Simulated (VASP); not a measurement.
# BPO4: NMR shieldings

Wanted: the shieldings and field gradients at the nuclei of BPO4. The cell has space group P3_121. The start is a cell from a database of measured crystal structures.

Program: VASP 6.6.1. Level of theory: LDA; plane waves and PAW (P, O, B), in the first sound run; inputs show where later runs differ. Results are calculated unless marked as measured.

Report form: the programs' logs are mostly left out.

## 1. The starting structure

It takes space group P3_121 (No. 152, trigonal). Conventional cell: a = 4.461 Å, b = 4.461 Å, c = 9.900 Å, α = 90.00°, β = 90.00°, γ = 120.00°. Nearest to P lie 4 O at 1.51 to 1.53 Å. Nearest to O lie 1 B at 1.45 Å and 1 P at 1.53 Å. O has 1 B at 1.47 Å and 1 P at 1.51 Å nearest. Nearest to B lie 4 O at 1.45 to 1.47 Å. Farther neighbours and most contacts between anions are not listed.

## 2. Ground state

The next steps need an insulator, so the gap is checked first.

The input, INCAR:

```
SYSTEM = BPO4
PREC = Accurate
ENCUT = 520
EDIFF = 1E-07
NELM = 100
ISMEAR = 0
SIGMA = 0.01
LREAL = .FALSE.
ALGO = Normal
GGA = CA
NBANDS = 66
LORBIT = 11
LWAVE = .FALSE.
LCHARG = .FALSE.
KPAR = 4
NCORE = 2
```

The input, POSCAR:

```
BPO4
1.0
    4.4605000000      0.0000000000      0.0000000000
   -2.2302500000      3.8629063136      0.0000000000
    0.0000000000      0.0000000000      9.9000000000
P O B
3 12 3
Direct
    0.5361000000      0.5361000000      0.5000000000
    0.0000000000      0.4639000000      0.1666666667
    0.4639000000      0.0000000000      0.8333333333
    0.5931000000      0.8646000000      0.9484333333
    0.1354000000      0.7285000000      0.2817666667
    0.2715000000      0.4069000000      0.6151000000
    0.8646000000      0.5931000000      0.0515666667
    0.7285000000      0.1354000000      0.7182333333
    0.4069000000      0.2715000000      0.3849000000
    0.5948000000      0.8768000000      0.4439433333
    0.1232000000      0.7180000000      0.7772766667
    0.2820000000      0.4052000000      0.1106100000
    0.8768000000      0.5948000000      0.5560566667
    0.7180000000      0.1232000000      0.2227233333
    0.4052000000      0.2820000000      0.8893900000
    0.5362000000      0.5362000000      0.0000000000
    0.0000000000      0.4638000000      0.6666666667
    0.4638000000      0.0000000000      0.3333333333
```

The input, KPOINTS:

```
Automatic mesh
0
Gamma
5 5 2
0 0 0
```

Potentials, in the order of the species: P, O and B (PBE family, release 64).

On the command line:

```sh
$ mpirun -np 8 vasp_std
```

Run time: 41 s. Hardware: 8 MPI ranks of Intel Xeon Platinum 8259CL at 2.50GHz (Skylake/Cascade Lake), shared host; peak memory 1.7 GiB.

The gap is read on the k-mesh alone, so it is an upper bound where the band edges lie off the mesh. The PAW data sets were made with PBE, though LDA sets exist; this is a small mismatch.

A gap read on the k-mesh alone can miss the band edges.

This step gave:

```
free energy (TOTEN)            : -151.4341 eV
Fermi energy                   : 1.942 eV
pressure                       : 0.2058 GPa
gap on the k-mesh              : 7.256 eV
least direct gap on the k-mesh : 7.361 eV
```

The cell has a gap of 7.26 eV on this mesh. Forces of up to 0.82 eV/Å remain in these settings, with PBE data sets under LDA.

## 3. Shielding tensors

This step: chemical shifts by linear response (GIPAW), LDA; plane waves and PAW (P, O, B) (VASP 6.6.1).

LCHIMAG computes the induced currents by linear response. It needs tightly converged orbitals and a cutoff well above the default; LEFG adds the field gradients at no cost.

The input, INCAR:

```
SYSTEM = BPO4
PREC = Accurate
ENCUT = 520
EDIFF = 1E-08
NELM = 100
ISMEAR = 0
SIGMA = 0.01
LREAL = Auto
ALGO = Normal
GGA = CA
NBANDS = 66
LWAVE = .FALSE.
LCHARG = .FALSE.
KPAR = 4
LCHIMAG = .TRUE.
LEFG = .TRUE.
DQ = 0.001
ICHIBARE = 1
LNMR_SYM_RED = .TRUE.
```

POSCAR is that of step 2.

The input, KPOINTS:

```
Automatic mesh
0
Gamma
4 4 2
0 0 0
```

The projector-augmented-wave data sets are P, O and B (LDA family, release 64).

On the command line:

```sh
$ mpirun -np 8 vasp_std
```

It took 26 min on 8 MPI ranks; peak memory 4.1 GiB.

The atoms bear forces, and field gradients depend strongly on their positions.

Numbers from this step:

| Quantity | Value |
| --- | --- |
| free energy (TOTEN) | -152.0569 eV |
| Fermi energy | 2.014 eV |
| pressure | -1.540 GPa |
| gap on the k-mesh | 7.267 eV |
| least direct gap on the k-mesh | 7.359 eV |

Valence and core; the G = 0 term is that of a spherical sample. NMR shielding, by row:

| atom | isotropic shielding (ppm) | span (ppm) | skew | isotropic shielding without the G = 0 term (ppm) |
| --- | --- | --- | --- | --- |
| P1 | 329.8 | 29.47 | -0.2205 | 320.1 |
| P2 | 329.8 | 29.47 | -0.2205 | 320.1 |
| P3 | 329.8 | 29.46 | -0.2197 | 320.1 |
| O4 | 159.8 | 59.94 | 0.7321 | 150.1 |
| O5 | 159.8 | 59.93 | 0.7319 | 150.1 |
| O6 | 159.8 | 59.94 | 0.7322 | 150.1 |
| O7 | 159.8 | 59.94 | 0.7322 | 150.1 |
| O8 | 159.8 | 59.94 | 0.7321 | 150.1 |
| O9 | 159.8 | 59.93 | 0.7319 | 150.1 |
| O10 | 165.3 | 63.25 | 0.7342 | 155.6 |
| O11 | 165.3 | 63.25 | 0.7339 | 155.6 |
| O12 | 165.3 | 63.24 | 0.7343 | 155.6 |
| O13 | 165.3 | 63.24 | 0.7343 | 155.6 |
| O14 | 165.3 | 63.25 | 0.7342 | 155.6 |
| O15 | 165.3 | 63.25 | 0.7339 | 155.6 |
| B16 | 97.95 | 2.356 | -0.9675 | 88.29 |
| B17 | 97.95 | 2.356 | -0.9675 | 88.29 |
| B18 | 97.95 | 2.353 | -0.964 | 88.29 |

Ordered as |Vzz| ≥ |Vxx| ≥ |Vyy|, the program's way. Electric field gradients, by row:

| atom | Vxx (V/Å²) | Vyy (V/Å²) | Vzz (V/Å²) | asymmetry |
| --- | --- | --- | --- | --- |
| P1 | 14.63 | 0.763 | -15.4 | 0.901 |
| P2 | 14.63 | 0.763 | -15.4 | 0.901 |
| P3 | 14.63 | 0.763 | -15.4 | 0.901 |
| O4 | -77.95 | -43.52 | 121.5 | 0.283 |
| O5 | -77.95 | -43.52 | 121.5 | 0.283 |
| O6 | -77.94 | -43.52 | 121.5 | 0.283 |
| O7 | -77.95 | -43.52 | 121.5 | 0.283 |
| O8 | -77.95 | -43.52 | 121.5 | 0.283 |
| O9 | -77.94 | -43.52 | 121.5 | 0.283 |
| O10 | -76.98 | -43.5 | 120.5 | 0.278 |
| O11 | -76.98 | -43.5 | 120.5 | 0.278 |
| O12 | -76.98 | -43.5 | 120.5 | 0.278 |
| O13 | -76.98 | -43.5 | 120.5 | 0.278 |
| O14 | -76.98 | -43.5 | 120.5 | 0.278 |
| O15 | -76.98 | -43.5 | 120.5 | 0.278 |
| B16 | 1.439 | 0.937 | -2.376 | 0.211 |
| B17 | 1.439 | 0.936 | -2.376 | 0.212 |
| B18 | 1.439 | 0.936 | -2.376 | 0.212 |

## 4. Results

```json
{"P, isotropic shielding": "329.8 ppm", "O, isotropic shielding": "159.8, 165.3 ppm", "B, isotropic shielding": "97.9 ppm"}
```

In words: At LDA the isotropic shieldings are P 329.8 ppm; O 159.8, 165.3 ppm; B 97.9 ppm. The widest tensor is that of O10, with a span (largest less smallest principal value) of 63.3 ppm. The largest field gradient is Vzz = 121 V/Å² at O5. Shifts were not obtained, since a shift is the shielding of a reference compound, computed alike, less these values; differences between sites of one element need no reference, and the more shielded site has the lower shift. The G = 0 term is the part set by the sample's shape, taken here for a sphere. No finer mesh was run, so convergence in it isn't shown. The cell has space group P3_121. The atoms weren't relaxed and carry forces of up to 0.59 eV/Å at LDA in the first shielding run, so the numbers belong to the given coordinates, and a relaxation would change them.

[Lines on the potential files, build, host, timing and source positions are cut from VASP's logs without a mark.]

[Logs are printed without paths, hosts, clocks, repeated set-up lines and the standing remarks that a program may print on its own settings, such as how far it seeks lower states.]

[Hosts, paths, dates, database ids (printed as entryN), source tags and the programs' standing remarks are cut or masked in the printed files.]
